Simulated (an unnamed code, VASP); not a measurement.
## InF3 in two plane-wave programs

One calculation is typed for both programs; each brings its own data sets. How far apart do they land? The cell is taken from a series of runs on this material, whose earlier steps may have relaxed, scaled, displaced or heated it; both programs get it as it stands.

Calculated with the unnamed code; plane waves, with VASP 6.6.1 beside it; LDA.

### Step 1. The structure

The structure is trigonal, space group R-3c (No. 167). The conventional cell has a = 5.204 Å, b = 5.204 Å, c = 14.723 Å, α = 90.00°, β = 90.00°, γ = 120.00°. In has 6 F at 2.08 Å nearest. Nearest to F lie 2 In at 2.08 Å. Farther neighbours and most contacts between anions are not listed.

### Step 2. The unnamed code: single point, LDA

The unnamed code runs on its default PAW (the set named soft_2) files.

A single point takes one fixed geometry, so differences don't come from the geometry; what else differs is listed under the comparison.

Contents of input.yaml:

```yaml
crystal:
  lattice:
    - [2.6021411829, 1.5023469124, 4.9075061345]
    - [-2.6021411829, 1.5023469124, 4.9075061345]
    - [0.0, -3.0046938249, 4.9075061345]
  atoms:
    - { symbol: In, position: [0.5, 0.5, 0.5] }
    - { symbol: In, position: [0.0, 0.0, 0.0] }
    - { symbol: F, position: [0.39570922, 0.75, 0.10429078] }
    - { symbol: F, position: [0.75, 0.10429078, 0.39570922] }
    - { symbol: F, position: [0.89570922, 0.60429078, 0.25] }
    - { symbol: F, position: [0.25, 0.89570922, 0.60429078] }
    - { symbol: F, position: [0.60429078, 0.25, 0.89570922] }
    - { symbol: F, position: [0.10429078, 0.39570922, 0.75] }
kpoints:
  mp_grid: { grid: [6, 6, 6] }
hamiltonian:
  xc: lda
scf:
  occupations: { method: fixed }
  n_extra_bands: 78
output:
  optics: { e_range: [0, 25], de: 0.1, sigma: 0.2 }
```

Started as:

```sh
dft run input.yaml --threads 3 --pin off --max-ram 92160MiB --backend cuda --devices 1 --max-vram 13GiB --events-out ev --progress --plain --runs-dir out
```

Numbers of over 12 decimals in the logs are rounded to 6 here.

What it wrote:

```text
scf.n_extra_bands = 78 over 34 filled bands (N_el = 68.0): the run solves 112 bands
GPUs: using 1 of 1 available (devices: 1).
Engine: dft, x86_64-unknown-linux-gnu
Pseudopotentials: kind: paw
Pseudopotential: In, paw, valence charge 13, recommended cutoff 420 eV (normal), In.paw
Pseudopotential: F, paw, valence charge 7, recommended cutoff 420 eV (normal), F.paw
Functional definition: SPW92
  exchange = slater_x
  correlation = pw_c
device memory: the entry about to start is reckoned to put 5.8 GiB on a device that reports 40.3 GiB free (of which the cap on the GPU budget leaves the run 13.0 GiB)
GPU FFT provider: cuFFT
GPU libraries: cuBLAS 13.8.2, cuFFT 12.4.0, cuSOLVER 12.3.4
Crystal: 8 atoms, lattice volume = 115.110 Å³
Basis set: ecut = 420 eV, 2249 PW (Γ)
Bands: 112, of which v1, the nominal top of the filled ones, is band 34 counted from 1 (33 counted from 0)
Symmetry: 12 space group operations
Space group: R-3c (ITA 167), of the structure as read, at distance tolerance 4.9e-5 Å
k-points: 32 of 216
Non-local potential: In, projectors of the file, l = 0: 2, l = 1: 2, l = 2: 2, l = 3: 2
Non-local potential: F, projectors of the file, l = 0: 2, l = 1: 2, l = 2: 1
PAW form: soft (Blöchl's): semilocal exchange-correlation on the pseudo side does not see the compensation charge
PAW frozen core: In, regenerated for the run's functional, and the local potential with it (the file was generated under x = pbe(κ = 0.804, μ = 0.219515), c = pbe(β = 0.066725))
PAW frozen core: F, regenerated for the run's functional, and the local potential with it (the file was generated under x = pbe(κ = 0.804, μ = 0.219515), c = pbe(β = 0.066725))
PAW one-centre angular grid: In, 590 points (default); XC on 64 Gauss nodes
PAW one-centre angular grid: F, 110 points (default); XC on 64 Gauss nodes
Initial density: superposition of atomic densities (neutral atoms: chi_scale 0, normalization atom), corrected by the library's trained network
Initial wavefunctions: pseudopotential atomic-orbital guess
GPU buffer pool allocated for 64000 grid points (all kernels)
GPU transforms: local potential and band sums: pruned to the plane-wave sphere, on 40×40×40
Functional: x = slater, c = lda
SCF iter   1: F=—  HF=-15679.967608 eV  |F-HF|=—  |Δ(HF+E_count)|=         —  Δρ=2.05e-2  dr2=3.37e-1  ethr=1.77e-3  ⟨swp⟩=4.2  Hψ=12471  notcnv=0  defer=2410
preconditioner: auto → Resta (q_TF=auto, 2.499 Å⁻¹)  ε∞=1.6  [insulator: Δε(μ)=3.795 eV  Ē_g=36.104 eV  n_scr=26 (ndim 8)  ℏωp=28.5 eV  f_vac=0.174  ε∞_Penn≈1.6]
SCF iter   2: F=—  HF=-15679.872913 eV  |F-HF|=—  |Δ(HF+E_count)|=   9.47e-2  Δρ=7.35e-3  dr2=2.48e-2  ethr=4.95e-4  ⟨swp⟩=3.0  Hψ=5280  notcnv=0  defer=2432
SCF iter   3: F=—  HF=-15679.864713 eV  |F-HF|=—  |Δ(HF+E_count)|=   8.20e-3  Δρ=1.70e-3  dr2=1.96e-3  ethr=3.64e-5  ⟨swp⟩=3.1  Hψ=2396  notcnv=0  defer=2432
SCF iter   4: F=—  HF=-15679.864114 eV  |F-HF|=—  |Δ(HF+E_count)|=   5.99e-4  Δρ=4.62e-4  dr2=1.20e-4  ethr=2.88e-6  ⟨swp⟩=2.1  Hψ=2153  notcnv=0  defer=2432
SCF iter   5: F=—  HF=-15679.863678 eV  |F-HF|=—  |Δ(HF+E_count)|=   4.36e-4  Δρ=3.39e-5  dr2=8.49e-7  ethr=1.77e-7  ⟨swp⟩=2.0  Hψ=2283  notcnv=0  defer=2309
SCF iter   6: F=—  HF=-15679.863828 eV  |F-HF|=—  |Δ(HF+E_count)|=   1.50e-4  Δρ=4.31e-6  dr2=1.51e-8  ethr=1.25e-9  ⟨swp⟩=2.0  Hψ=1874  notcnv=0  defer=2309
SCF iter   7: F=—  HF=-15679.863828 eV  |F-HF|=—  |Δ(HF+E_count)|=   2.75e-9  Δρ=5.58e-7  dr2=1.88e-10  ethr=2.22e-11  ⟨swp⟩=3.0  Hψ=2551  notcnv=0  defer=2309
SCF iter   8: F=-15679.863828 eV  HF=-15679.863828 eV  |F-HF|=0.00e0  |Δ(HF+E_count)|=  1.46e-10  Δρ=8.26e-8  dr2=4.63e-12  ethr=1.00e-12  ⟨swp⟩=12.9  Hψ=27221  notcnv=0
SCF 1 converged in 8 iterations: F = -15679.863828 eV  dr2 = 4.63e-12
  greatest PAW one-centre occupation: 0.993 electrons in one spin orbital (limit 2), on the In atom at site 0 (counted from 0), in its partial waves of l = 2
device memory: the entry about to start is reckoned to put 0.1 GiB on a device that reports 44.2 GiB free (of which the cap on the GPU budget leaves the run 13.0 GiB)
Optics k sum: 0 of 32 k-points
Optics k sum: 2 of 32 k-points
[...]
Optics k sum: 32 of 32 k-points
device memory: the entry about to start is reckoned to put 0.1 GiB on a device that reports 42.2 GiB free (of which the cap on the GPU budget leaves the run 13.0 GiB)
SCF converged after 8 iterations
Free energy (F): -15679.863828 eV
Harris-Foulkes:  -15679.863828 eV  (|F-HF|=0.00e0)
Internal energy: -15679.863828 eV  (E = F + TS)
E sigma→0 (E₀):  -15679.863828 eV
Fermi energy:    1.213367 eV
--- Per-component energies (eV) ---
  E_band       = -404.699519
  E_kinetic    = 1718.628329
  E_local      = -6290.713015  (includes V_loc(G=0)·N_el)
  E_nonlocal   = 1205.905257
  E_hartree    = 2396.048378
  E_xc         = -885.475125
  E_vxc        = -796.781958  (∫ρ·V_xc dr)
  E_paw        = -9172.524257  (= ΣΔE_a)
  E_vpaw       = -1033.847119  (= ΣTr[D̂ρ^β])
  E_aug_tail   = 0.012177  (compensation charges beyond the density's cutoff)
  E_ewald      = -4652.994155
  E_core_change = 1.248583  (= ΣΔE_core)
  E_smearing   = -0.000000  (= −TS)
  E_closure    = -0.000000  (closes the sum)
  Σ components = -15679.863828   (vs F -15679.863828, Δ=0.00e0)
--- Band table (eV; the first three rows and the last of 32) ---
  k-point 0: bands = [... 30 lower, 1.0244, 1.0244, 1.1790, 1.1790, 5.2267, 10.6601, 11.6222, 12.7245, ... 74 higher]
  k-point 1: bands = [... 30 lower, 0.9861, 0.9974, 1.1125, 1.1691, 5.6467, 10.1315, 11.9399, 12.3569, ... 74 higher]
  k-point 2: bands = [... 30 lower, 0.8880, 0.9499, 1.0841, 1.1268, 6.6390, 9.0612, 12.0546, 12.5417, ... 74 higher]
  k-point 31: bands = [... 30 lower, 1.0877, 1.0877, 1.0877, 1.0877, 7.6510, 7.6510, 12.9091, 12.9091, ... 74 higher]
```

Wall time 26 s (1 × NVIDIA H100 80GB HBM3 (shared by up to 6 runs) with 3 threads of AMD EPYC 7R13 (Zen 3), shared host); peak memory 1.9 GiB.

### Step 3. VASP: single point, LDA

The same cell, functional (in two slightly different forms) and mesh now go to VASP, with its own data sets.

Lines of VASP's logs that name or quote its potential files are left out.

Contents of INCAR:

```
SYSTEM = InF3
PREC = Accurate
ENCUT = 520
EDIFF = 1E-06
NELM = 120
ISMEAR = 0
SIGMA = 0.01
LREAL = .FALSE.
ALGO = Normal
GGA = PW92
NBANDS = 42
LORBIT = 11
LWAVE = .FALSE.
LCHARG = .FALSE.
ISIF = 2
LASPH = .TRUE.
GGA_COMPAT = .FALSE.
EFERMI = MIDGAP
KPAR = 2
```

Contents of POSCAR:

```
InF3
1.0
    2.6021411829      1.5023469124      4.9075061345
   -2.6021411829      1.5023469124      4.9075061345
    0.0000000000     -3.0046938249      4.9075061345
In F
2 6
Direct
    0.5000000000      0.5000000000      0.5000000000
    1.0000000000      0.0000000000      0.0000000000
    0.3957092200      0.7500000000      0.1042907800
    0.7500000000      0.1042907800      0.3957092200
    0.8957092200      0.6042907800      0.2500000000
    0.2500000000      0.8957092200      0.6042907800
    0.6042907800      0.2500000000      0.8957092200
    0.1042907800      0.3957092200      0.7500000000
```

Contents of KPOINTS:

```
Automatic mesh
0
Gamma
6 6 6
0 0 0
```

The projector-augmented-wave data sets are In_d and F (LDA family, release 64).

Started as:

```sh
mpirun -np 2 vasp_std
```

What it wrote:

```text
[banner, memory and clock lines left out]
running    2 mpi-ranks, on    1 nodes
 distrk:  each k-point on    1 cores,    2 groups
 distr:  one band on    1 cores,    1 groups

 POSCAR found type information on POSCAR InF
 POSCAR found :  2 types and       8 ions
|                                                                             |
|               ----> ADVICE to this user running VASP <----                  |
|                                                                             |
|     You enforced a specific xc type in the INCAR file but a different       |
|     [... a line on the potential file left out ...]
|     I HOPE YOU KNOW WHAT YOU ARE DOING!                                     |
|                                                                             |

 LDA part: xc-table for (Slater(with rela. corr.)+PW92), standard interpolation
 POSCAR, INCAR and KPOINTS ok, starting setup
 FFT: planning ... GRIDC
 FFT: planning ... GRID_SOFT
 FFT: planning ... GRID
 WAVECAR not read
 entering main loop
       N       E                     dE             d eps       ncg     rms          rms(c)
DAV:   1     0.967518446375E+03    0.96752E+03   -0.33619E+04  2712   0.204E+03
DAV:   2     0.958065118229E+02   -0.87171E+03   -0.83094E+03  3136   0.566E+02
DAV:   3    -0.370866400082E+02   -0.13289E+03   -0.13101E+03  2766   0.232E+02
DAV:   4    -0.444456961382E+02   -0.73591E+01   -0.72918E+01  3448   0.593E+01
DAV:   5    -0.447256232298E+02   -0.27993E+00   -0.27965E+00  3648   0.114E+01    0.160E+01
DAV:   6    -0.405351266539E+02    0.41905E+01   -0.14358E+01  4226   0.471E+01    0.112E+01
DAV:   7    -0.404248068080E+02    0.11032E+00   -0.93491E-01  3044   0.611E+00    0.336E+00
DAV:   8    -0.403461295158E+02    0.78677E-01   -0.81736E-02  4022   0.254E+00    0.124E+00
DAV:   9    -0.403258616433E+02    0.20268E-01   -0.23479E-02  4240   0.219E+00    0.117E-01
DAV:  10    -0.403264363753E+02   -0.57473E-03   -0.63108E-03  3434   0.603E-01    0.194E-01
DAV:  11    -0.403264122644E+02    0.24111E-04   -0.20169E-04  4486   0.144E-01    0.125E-01
DAV:  12    -0.403264139161E+02   -0.16517E-05   -0.23227E-05  4040   0.451E-02    0.560E-02
DAV:  13    -0.403264127412E+02    0.11748E-05   -0.62070E-06  3106   0.189E-02    0.107E-02
DAV:  14    -0.403264127908E+02   -0.49595E-07   -0.32791E-07  1748   0.432E-03
   1 F= -.40326413E+02 E0= -.40326413E+02  d E =0.000000E+00
```

From OUTCAR (step 3):

```text
ion  position               nearest neighbor table
   1  0.500  0.500  0.500-   4 2.08   6 2.08   5 2.08   8 2.08   7 2.08   3 2.08   2 3.88   2 3.88
                             2 3.88   2 3.88   2 3.88   2 3.88
   2  0.000  0.000  0.000-   3 2.08   7 2.08   5 2.08   8 2.08   4 2.08   6 2.08   1 3.88   1 3.88
                             1 3.88   1 3.88   1 3.88   1 3.88
   3  0.396  0.750  0.104-   2 2.08   1 2.08
   4  0.750  0.104  0.396-   1 2.08   2 2.08
   5  0.896  0.604  0.250-   1 2.08   2 2.08
   6  0.250  0.896  0.604-   1 2.08   2 2.08
   7  0.604  0.250  0.896-   2 2.08   1 2.08
   8  0.104  0.396  0.750-   1 2.08   2 2.08

  LATTYP: Found a trigonal (rhomboedric) cell.
 ALAT       =     5.7542854848
 COS(alpha) =     0.5910135697

 Subroutine GETGRP returns: Found 12 space group operations
 (whereof  6 operations were pure point group operations)

The static configuration has the point symmetry S_6 .
 The point group associated with its full space group is D_3d.

 Found     32 irreducible k-points:

   k-points           NKPTS =     32   k-points in BZ     NKDIM =     32   number of bands    NBANDS=     42

   dimension x,y,z NGX =    48 NGY =   48 NGZ =   48
   dimension x,y,z NGXF=    96 NGYF=   96 NGZF=   96

   ENCUT  =  520.0 eV  38.22 Ry    6.18 a.u.  10.70 10.70 10.70*2*pi/ulx,y,z

   NELECT =      68.0000    total number of electrons

 k-points in reciprocal lattice and weights: Automatic mesh
   0.00000000  0.00000000  0.00000000       0.005
   0.16666667  0.00000000 -0.00000000       0.028
   0.33333333  0.00000000 -0.00000000       0.028
   0.50000000  0.00000000  0.00000000       0.014
   0.16666667  0.16666667 -0.00000000       0.028
   0.33333333  0.16666667  0.00000000       0.056
   0.50000000  0.16666667 -0.00000000       0.056
  -0.33333333  0.16666667  0.00000000       0.056
  -0.16666667  0.16666667  0.00000000       0.028
[...]
-0.33333333  0.50000000  0.33333333       0.028
   0.50000000  0.50000000  0.50000000       0.005

 average (electrostatic) potential at core
       1 -97.7572       2 -97.7572       3 -76.9625       4 -76.9625       5 -76.9625
       6 -76.9625       7 -76.9625       8 -76.9625

 E-fermi :   0.7121

 k-point     1 :       0.0000    0.0000    0.0000
  band No.  band energies     occupation
    ...
     30      -1.4978      2.00000
     31      -1.4839      2.00000
     32      -1.4839      2.00000
     33      -1.3273      2.00000
     34      -1.3273      2.00000
     35       2.7174      0.00000
     36       8.1797      0.00000
     37       9.0921      0.00000
     38      10.2007      0.00000
     39      10.2007      0.00000
    ...

 k-point     2 :       0.1667    0.0000   -0.0000
  band No.  band energies     occupation
    ...
     30      -1.5593      2.00000
     31      -1.5228      2.00000
     32      -1.5146      2.00000
     33      -1.3937      2.00000
     34      -1.3364      2.00000
     35       3.1389      0.00000
     36       7.6435      0.00000
     37       9.4119      0.00000
     38       9.8388      0.00000
     39      10.3131      0.00000
    ...

 k-point     3 :       0.3333    0.0000   -0.0000
  band No.  band energies     occupation
    ...
     30      -1.6558      2.00000
     31      -1.6233      2.00000
     32      -1.5581      2.00000
     33      -1.4229      2.00000
     34      -1.3791      2.00000
     35       4.1347      0.00000
     36       6.5660      0.00000
     37       9.5392      0.00000
     38      10.0188      0.00000
     39      10.1962      0.00000
    ...

  Total       -2.6575642     -2.6575642     -2.9059999      0.0000000      0.0000000      0.0000000
  in kB      -36.9897300    -36.9897301    -40.4476214      0.0000000      0.0000000      0.0000000
  external PRESSURE =     -38.1423605 kB  Pullay stress =       0.0000000 kB

  energy-cutoff  :      520.00
  volume of cell :      115.11
      direct lattice vectors                 reciprocal lattice vectors
     2.602141183  1.502346912  4.907506135     0.192149451  0.110937537  0.067923162
    -2.602141183  1.502346912  4.907506135    -0.192149451  0.110937537  0.067923162
     0.000000000 -3.004693825  4.907506135     0.000000000 -0.221875075  0.067923162

 POSITION                                       TOTAL-FORCE (eV/Angst)
 -----------------------------------------------------------------------------------
      0.00000     -0.00000      7.36126         0.000000     -0.000000      0.000000
      0.00000      0.00000      0.00000         0.000000     -0.000000      0.000000
     -0.92191      1.40789      6.13438        -0.083999     -0.145490      0.000000
      1.68023      0.09446      6.13438        -0.083999      0.145490      0.000000
      0.75831      1.50235      8.58814        -0.167998     -0.000000     -0.000000
     -1.68023     -0.09446      8.58814         0.083999     -0.145490      0.000000
      0.92191     -1.40789      8.58814         0.083999      0.145490      0.000000
     -0.75831     -1.50235      6.13438         0.167998     -0.000000     -0.000000
 -----------------------------------------------------------------------------------
    total drift:                               -0.000000     -0.000000      0.000000

  FREE ENERGIE OF THE ION-ELECTRON SYSTEM (eV)
  ---------------------------------------------------
  free  energy   TOTEN  =       -40.3264127908 eV

  energy  without entropy=      -40.3264127908  energy(sigma->0) =      -40.32641279

 total charge
# of ion       s       p       d       tot
------------------------------------------
    1        0.560   0.600  10.104  11.264
    2        0.560   0.600  10.104  11.264
    3        1.728   4.335   0.000   6.063
    4        1.728   4.335   0.000   6.063
    5        1.728   4.335   0.000   6.063
    6        1.728   4.335   0.000   6.063
    7        1.728   4.335   0.000   6.063
    8        1.728   4.335   0.000   6.063
--------------------------------------------------
tot         11.490  27.208  20.208  58.906

[... 3 further parts left out ...]
```

The run ends at a pressure of -3.81 GPa, with forces up to 0.17 eV/Å.

### Step 4. Comparison

Known differences besides the potentials themselves: fixed occupations in the unnamed code, narrow Gaussian smearing in VASP; the cutoff is 420 eV in the unnamed code and 520 eV in VASP; VASP's log shows a relativistic correction to its local exchange, the unnamed code's none. Total energies have different zeros and are not compared.

The two programs side by side:

| quantity | unnamed code | VASP | difference |
| --- | --- | --- | --- |
| gap on the k mesh (eV) | 4.013 | 4.011 | +0.003 |

A gap on the mesh is an upper bound, since the band edges may lie between its points.

### Step 5. Results

| Item | Value |
| --- | --- |
| difference in gap on the k mesh (single point, LDA) | 0.0029 eV |

What this shows: The difference in gap on the k mesh is 0.0029 eV (single point, LDA), within the 0.08 eV picked in this series as the mark of a large difference. How closely two codes agree says nothing of how well the functional describes the real material.

[Lines on the potential files, build, host, timing and source positions are cut from VASP's logs without a mark.]

[Logs are printed without paths, hosts, clocks, repeated set-up lines and the standing remarks that a program may print on its own settings, such as how far it seeks lower states.]

[Hosts, paths, dates, database ids (printed as entryN), source tags and the programs' standing remarks are cut or masked in the printed files.]

[VASP runs that did not converge can be left out without a line of their own.]
